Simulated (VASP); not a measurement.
# SnClF (P4mm) in VASP: a series of runs

Runs on SnClF. Level: PBEsol. Tasks: single point.

Everything below comes from runs of VASP 6.6.1. Logs are shortened: lines on timing, memory, paths and dates and some standing lists are left out, and cuts for length are marked.

## Step 1: The cell of the first run

The structure is tetragonal, space group P4mm (No. 99). Conventional cell: a = 3.971 Å, b = 3.971 Å, c = 7.242 Å, α = 90.00°, β = 90.00°, γ = 90.00°. Sn (site symmetry 4mm) has 4 F at 2.52 Å as nearest neighbours. Sn (site symmetry 4mm) has 4 F at 2.43 Å as nearest neighbours. Cl (site symmetry 4mm) is surrounded by 5 Sn at 3.00 to 3.24 Å and 4 F at 3.27 Å. Around Cl (site symmetry 4mm) lie 5 Sn at 3.00 to 3.24 Å and 4 F at 3.15 Å. Around F (site symmetry 2mm) lie 4 Sn at 2.43 to 2.52 Å.

The cell comes from a database or a generator and needn't be the stable form of this composition.

## Step 2: Single point, PBEsol (all F atoms moved +0.075 Å, as atom 5 along Cartesian [0 0 1])

Contents of INCAR:

```
  PREC = Accurate
  ENCUT = 520
  EDIFF = 1E-6
  ISMEAR = 0
  SIGMA = 0.05
  LREAL = False
  LASPH = True
  NELM = 100
  ALGO = Fast
  ISIF = 2
  LWAVE = False
  LCHARG = True
  GGA = PS
  LELF = True
  LVHAR = True
  NBANDS = 37
```

Contents of KPOINTS:

```
regular mesh
0
Gamma
  8 8 4
```

Contents of POSCAR:

```
SnClF
1.0
    3.9712586655      0.0000000000      0.0000000000
    0.0000000000      3.9712586655      0.0000000000
    0.0000000000      0.0000000000      7.2420017858
Sn Cl F
2 2 2
Direct
    0.0000000000      0.5000000000      0.7959391445
    0.5000000000      0.0000000000      0.2040608555
    0.5000000000      0.0000000000      0.6512405411
    0.0000000000      0.5000000000      0.3487594589
    0.5000000000      0.5000000000      0.0103562526
    0.0000000000      0.0000000000      0.0103562526
```

Potentials or basis: VASP PAW PBE potentials, release 64 (Sn_d, Cl, F).

Launch:

```sh
$ cat potpaw_PBE.64/Sn_d/POTCAR potpaw_PBE.64/Cl/POTCAR potpaw_PBE.64/F/POTCAR > POTCAR
$ mpirun -np 1 vasp_std > vasp.out
```

OUTCAR:

```text
PREC = Accurate
   ENCUT = 520
   EDIFF = 1E-6
   ISMEAR = 0
   LREAL = False
   LASPH = True
   NELM = 100
   ISIF = 2
   GGA = PS

 ion  position               nearest neighbor table
   1  0.000  0.500  0.796-   5 2.52   6 2.52   6 2.52   5 2.52   3 3.00   3 3.00   3 3.00   3 3.00

   2  0.500  0.000  0.204-   5 2.43   6 2.43   5 2.43   6 2.43   4 3.00   4 3.00   4 3.00   4 3.00

   3  0.500  0.000  0.651-   1 3.00   1 3.00   1 3.00   1 3.00
   4  0.000  0.500  0.349-   2 3.00   2 3.00   2 3.00   2 3.00
   5  0.500  0.500  0.010-   2 2.43   2 2.43   1 2.52   1 2.52
   6  0.000  0.000  0.010-   2 2.43   2 2.43   1 2.52   1 2.52

  LATTYP: Found a simple tetragonal cell.
 ALAT       =     3.9712586655
 C/A-ratio  =     1.8236036471

  Lattice vectors:

 A1 = (   3.9712586655,   0.0000000000,   0.0000000000)
 A2 = (   0.0000000000,   3.9712586655,   0.0000000000)
 A3 = (   0.0000000000,   0.0000000000,   7.2420017858)

Analysis of symmetry for initial positions (statically):
=====================================================================
 Subroutine PRICEL returns:
 Original cell was already a primitive cell.

 Routine SETGRP: Setting up the symmetry group for a
 simple tetragonal supercell.

 Subroutine GETGRP returns: Found  8 space group operations
 (whereof  4 operations were pure point group operations)
 out of a pool of 16 trial point group operations.

The static configuration has the point symmetry C_2v.
 The point group associated with its full space group is C_4v.

Analysis of symmetry for dynamics (positions and initial velocities):
=====================================================================
 Subroutine PRICEL returns:
 Original cell was already a primitive cell.

 Routine SETGRP: Setting up the symmetry group for a
 simple tetragonal supercell.

 Subroutine GETGRP returns: Found  8 space group operations
 (whereof  4 operations were pure point group operations)
 out of a pool of 16 trial point group operations.

The dynamic configuration has the point symmetry C_2v.
 The point group associated with its full space group is C_4v.

 Subroutine INISYM returns: Found  8 space group operations
 (whereof  4 operations are pure point group operations),
 and found     1 'primitive' translations

----------------------------------------------------------------------------------------

                                     Primitive cell

  volume of cell :     114.2129

  direct lattice vectors                    reciprocal lattice vectors
     3.971258666  0.000000000  0.000000000     0.251809334  0.000000000  0.000000000
     0.000000000  3.971258666  0.000000000     0.000000000  0.251809334  0.000000000
     0.000000000  0.000000000  7.242001786     0.000000000  0.000000000  0.138083368

  length of vectors
     3.971258666  3.971258666  7.242001786     0.251809334  0.251809334  0.138083368

  position of ions in fractional coordinates (direct lattice)
     0.000000000  0.500000000  0.795939144
     0.500000000  0.000000000  0.204060856
     0.500000000  0.000000000  0.651240541
     0.000000000  0.500000000  0.348759459
     0.500000000  0.500000000  0.010356253
     0.000000000  0.000000000  0.010356253

  ion indices of the primitive-cell ions
   primitive index   ion index
                 1           1
                 2           2
                 3           3
                 4           4
                 5           5
                 6           6

----------------------------------------------------------------------------------------

 KPOINTS: regular mesh

Automatic generation of k-mesh.
 Grid dimensions read from file:
 generate k-points for:    8    8    4

 Generating k-lattice:

  Cartesian coordinates                     Fractional coordinates (reciprocal lattice)
     0.031476167  0.000000000  0.000000000     0.125000000  0.000000000  0.000000000
     0.000000000  0.031476167  0.000000000     0.000000000  0.125000000  0.000000000
     0.000000000  0.000000000  0.034520842     0.000000000  0.000000000  0.250000000

  Length of vectors
     0.031476167  0.031476167  0.034520842

  Shift w.r.t. Gamma in fractional coordinates (k-lattice)
     0.000000000  0.000000000  0.000000000

 Subroutine IBZKPT returns following result:
 ===========================================

 Found     45 irreducible k-points:

 Following reciprocal coordinates:
            Coordinates               Weight
  0.000000  0.000000  0.000000      1.000000
  0.125000  0.000000  0.000000      4.000000
  0.250000  0.000000  0.000000      4.000000
  0.375000  0.000000  0.000000      4.000000
  0.500000  0.000000  0.000000      2.000000
  0.125000  0.125000  0.000000      4.000000
[... 16 lines left out ...]
  0.375000  0.125000  0.250000     16.000000
  0.500000  0.125000  0.250000      8.000000
 [... further k-points ...]
   k-points           NKPTS =     45   k-points in BZ     NKDIM =     45   number of bands    NBANDS=     37
   number of dos      NEDOS =    301   number of ions     NIONS =      6
   total plane-waves  NPLWV =  48600
   dimension x,y,z NGX =    30 NGY =   30 NGZ =   54
   dimension x,y,z NGXF=    60 NGYF=   60 NGZF=  108
   ions per type =               2   2   2
   NGX,Y,Z   is equivalent  to a cutoff of  12.56, 12.56, 12.40 a.u.
   NGXF,Y,Z  is equivalent  to a cutoff of  25.12, 25.12, 24.79 a.u.
 SYSTEM =  unknown system
   PREC   = accura    normal or accurate (medium, high low for compatibility)
   ISTART =      0    job   : 0-new  1-cont  2-samecut
   ICHARG =      2    charge: 1-file 2-atom 10-const
   ISPIN  =      1    spin polarized calculation?
   LNONCOLLINEAR =      F non collinear calculations
   LSORBIT =      F    spin-orbit coupling
   LASPH  =      T    aspherical Exc in radial PAW
   ENCUT  =  520.0 eV  38.22 Ry    6.18 a.u.   7.38  7.38 13.47*2*pi/ulx,y,z
   NELM   =    100;   NELMIN=  2; NELMDL= -5     # of ELM steps
   EDIFF  = 0.1E-05   stopping-criterion for ELM
   LREAL  =      F    real-space projection
   EDIFFG = 0.1E-04   stopping-criterion for IOM
   NSW    =      0    number of steps for IOM
   IBRION =     -1    ionic relax: 0-MD 1-quasi-New 2-CG
   NFREE  =      0    steps in history (QN), initial steepest desc. (CG)
   ISIF   =      2    stress and relaxation
   ISYM   =      2    0-nonsym 1-usesym 2-fastsym
   POTIM  = 0.5000    time-step for ionic-motion
   TEBEG  =    0.0;   TEEND  =   0.0 temperature during run
   PSTRESS=    0.0 pullay stress
   NELECT =      56.0000    total number of electrons
   NUPDOWN=      -1.0000    fix difference up-down
   EMIN   =  10.00;   EMAX   =-10.00  energy-range for DOS
   EFERMI =   0.00;   METHOD = LEGACY
   ISMEAR =     0;   SIGMA  =   0.05  broadening in eV -4-tet -1-fermi 0-gaus
   EFERMI_NEDOS =   21; number of points for ismear=-14 and -15
   IALGO  =     68    algorithm
   IMIX   =      4    mixing-type and parameters
     AMIX     =   0.40;   BMIX     =  1.00
     AMIX_MAG =   1.60;   BMIX_MAG =  1.00
  volume/ion in A,a.u.               =      19.04       128.46
  Fermi-wavevector in a.u.,A,eV,Ry     =   1.290920  2.439484 22.673746  1.666473
  Thomas-Fermi vector in A             =   2.422721
   LORBIT       =      0    0 simple, 1 ext, 2 COOP (PROOUT), +10 PAW based schemes
   GGA     = PS    functional components
   LHFCALC =     F    Hartree Fock is set to
   AEXX    =    0.0000 exact exchange contribution
   IVDW    =     0    specifies the selected vdW correction
   LEPSILON=     F    determine dielectric tensor
   LRPA    =     F    only Hartree local field effects (RPA)
 non-spin polarized calculation
 RMM-DIIS sequential band-by-band and
 Gauss-broadening in eV      SIGMA  =   0.05
  energy-cutoff  :      520.00
  volume of cell :      114.21
 maximum number of plane-waves:      3114
 NGX is ok and might be reduce to    30
   NGX = 15   NGY = 15   NGZ = 27

 number of electron      55.9999997 magnetization

 Free energy of the ion-electron system (eV)
  ---------------------------------------------------
  ext. energy  EPLUGINS =         0.00000000
  ---------------------------------------------------
  free energy    TOTEN  =       -26.13490602 eV

  energy without entropy =      -26.13490602  energy(sigma->0) =      -26.13490602

 E-fermi :   4.5424     XC(G=0): -10.1047

 val. band max:        4.3081039090   @ k =   0.5000   0.0000   0.0000
 cond. band min:       6.4201345199   @ k =   0.0000   0.0000   0.5000
 fundamental gap:      2.1120306109
 Fermi energy:         4.5424343105

 k-point     1 :       0.0000    0.0000    0.0000
  band No.  band energies     occupation
      1     -18.6894      2.00000
      2     -18.2117      2.00000
      3     -16.4225      2.00000
      4     -16.4098      2.00000
      5     -16.4098      2.00000
      6     -16.3997      2.00000
[... 29 lines left out ...]
     36      12.5204      0.00000
     37      13.3873      0.00000

 k-point     2 :       0.1250    0.0000    0.0000
  band No.  band energies     occupation
      1     -18.6722      2.00000
      2     -18.2314      2.00000
      3     -16.4216      2.00000
      4     -16.4103      2.00000
      5     -16.4096      2.00000
      6     -16.4013      2.00000
[... 29 lines left out ...]
     36      12.9272      0.00000
     37      13.3561      0.00000

 k-point     3 :       0.2500    0.0000    0.0000
  band No.  band energies     occupation
      1     -18.6222      2.00000
      2     -18.2866      2.00000
      3     -16.4216      2.00000
      4     -16.4091      2.00000
      5     -16.4050      2.00000
      6     -16.4029      2.00000
[... 29 lines left out ...]
     36      13.2359      0.00000
     37      13.7709      0.00000
[... 761 lines left out ...]
 k-point    23 :       0.3750    0.1250    0.2500
  band No.  band energies     occupation
      1     -18.5410      2.00000
      2     -18.3743      2.00000
      3     -16.4199      2.00000
      4     -16.4116      2.00000
      5     -16.4078      2.00000
      6     -16.3844      2.00000
[... 29 lines left out ...]
     36      13.6685      0.00000
     37      14.1976      0.00000

 k-point    24 :       0.5000    0.1250    0.2500
  band No.  band energies     occupation
      1     -18.4587      2.00000
      2     -18.4586      2.00000
      3     -16.4198      2.00000
      4     -16.4133      2.00000
      5     -16.4065      2.00000
      6     -16.3774      2.00000
[... 29 lines left out ...]
     36      13.2712      0.00000
     37      14.2916      0.00000

 [... further k-points ...]

------------------------ aborting loop because EDIFF is reached ----------------------------------------

  FORCE on cell =-STRESS in cart. coord.  units (eV):
  Direction    XX          YY          ZZ          XY          YZ          ZX
  --------------------------------------------------------------------------------------
  -------------------------------------------------------------------------------------
  Total       -0.0029334     -0.0029334     -0.0638852      0.0000000      0.0000000      0.0000000
  in kB       -0.0411499     -0.0411499     -0.8961819      0.0000000      0.0000000      0.0000000
  external PRESSURE =      -0.3261606 kB  Pullay stress =       0.0000000 kB

 VOLUME and BASIS-vectors are now :
 -----------------------------------------------------------------------------
  energy-cutoff  :      520.00
  volume of cell :      114.21
      direct lattice vectors                 reciprocal lattice vectors
     3.971258666  0.000000000  0.000000000     0.251809334  0.000000000  0.000000000
     0.000000000  3.971258666  0.000000000     0.000000000  0.251809334  0.000000000
     0.000000000  0.000000000  7.242001786     0.000000000  0.000000000  0.138083368

 POSITION                                       TOTAL-FORCE (eV/Angst)
 -----------------------------------------------------------------------------------
      0.00000      1.98563      5.76419         0.000000      0.000000      0.101133
      1.98563      0.00000      1.47781         0.000000      0.000000      0.202890
      1.98563      0.00000      4.71629         0.000000      0.000000      0.180928
      0.00000      1.98563      2.52572         0.000000      0.000000      0.214531
      1.98563      1.98563      0.07500         0.000000      0.000000     -0.349741
      0.00000      0.00000      0.07500         0.000000      0.000000     -0.349741
 -----------------------------------------------------------------------------------
    total drift:                                0.000000     -0.000000     -0.000907

  FREE ENERGIE OF THE ION-ELECTRON SYSTEM (eV)
  ---------------------------------------------------
  free  energy   TOTEN  =       -26.1349060247 eV

  energy  without entropy=      -26.1349060247  energy(sigma->0) =      -26.13490602
```

It took 2.1 min on 1 thread of Intel Xeon Platinum 8488C (Sapphire Rapids), shared host; peak memory 0.31 GiB.

What came out:

```
Free energy            : -26.1349 eV
Pressure               : 0.0 GPa
Largest force          : 0.350 eV/Å
Band gap on the k mesh : 2.11 eV, indirect (least direct gap 2.71 eV)
```

Forces on the atoms (eV/Å):
```
Sn   0.000  0.000  0.101
Sn   0.000  0.000  0.203
Cl   0.000  0.000  0.181
Cl   0.000  0.000  0.215
F    0.000  0.000 -0.350
F    0.000  0.000 -0.350
```

Stress tensor (GPa, compression positive):
```
 0.00  0.00  0.00
 0.00  0.00  0.00
 0.00  0.00 -0.09
```

Caveat: the PAW data sets were made with another functional, which shifts forces and pressure a little; spin-orbit coupling is left out, which moves the levels of the heavy elements. A k mesh can miss the band edges.

## Step 3: Single point, PBEsol (all F atoms moved -0.100 Å, as atom 5 along Cartesian [0 0 1])

Contents of INCAR:

```
ALGO = Fast
EDIFF = 1E-6
ENCUT = 520
GGA = PS
ISIF = 2
ISMEAR = 0
LASPH = True
LCHARG = False
LREAL = False
LWAVE = False
NBANDS = 37
NELM = 100
PREC = Accurate
SIGMA = 0.05
```

Contents of KPOINTS:

```
k-points
0
Gamma
  8 8 4
```

Edit POSCAR of step 2 so:

```diff
@@ -12,3 +12,3 @@
     0.0000000000      0.5000000000      0.3487594589
-    0.5000000000      0.5000000000      0.0103562526
-    0.0000000000      0.0000000000      0.0103562526
+    0.5000000000      0.5000000000     -0.0138083368
+    0.0000000000      0.0000000000     -0.0138083368
```

Potentials or basis: VASP PAW PBE potentials, release 64 (Sn_d, Cl, F).

Launch:

```sh
$ cat potpaw_PBE.64/Sn_d/POTCAR potpaw_PBE.64/Cl/POTCAR potpaw_PBE.64/F/POTCAR > POTCAR
$ mpirun -np 1 vasp_std > vasp.out
```

Wall time 2.1 min (1 thread of Intel Xeon Platinum 8488C (Sapphire Rapids), shared host); peak memory 0.31 GiB.

It converged, with:

* Free energy: -26.1145 eV
* Pressure: 0.0 GPa
* Largest force: 0.466 eV/Å
* Band gap on the k mesh: 2.04 eV, indirect (least direct gap 2.70 eV)

Forces on the atoms (eV/Å):
```
Sn   0.000  0.000 -0.276
Sn   0.000  0.000 -0.129
Cl   0.000  0.000 -0.289
Cl   0.000  0.000 -0.238
F    0.000  0.000  0.466
F    0.000  0.000  0.466
```

Stress tensor (GPa, compression positive):
```
 0.09  0.00  0.00
 0.00  0.09  0.00
 0.00  0.00 -0.06
```

Levels at points of the mesh, in eV from the valence-band top:
```tsv
k point	band 25	band 26	band 27	band 28	band 29	band 30	band 31	band 32
(0.00, 0.00, 0.00)	-2.66	-2.10	-2.10	-0.85	3.05	4.08	5.22	5.22
(0.50, 0.00, 0.00)	-1.95	-1.89	-0.58	0.00	2.85	3.60	4.06	4.72
(0.50, 0.50, 0.00)	-2.42	-2.42	-1.31	-1.26	3.75	3.75	4.52	5.35
(0.00, 0.00, 0.50)	-1.93	-1.93	-1.75	-0.67	2.04	3.81	5.38	5.38
(0.50, 0.00, 0.50)	-1.91	-1.80	-0.63	-0.04	2.69	3.34	4.11	4.53
(0.50, 0.50, 0.50)	-3.07	-2.89	-1.96	-1.89	3.95	3.95	4.48	5.13
```

Caveat: the PAW data sets were made with another functional, which shifts forces and pressure a little; spin-orbit coupling is left out, which moves the levels of the heavy elements. A k mesh can miss the band edges.
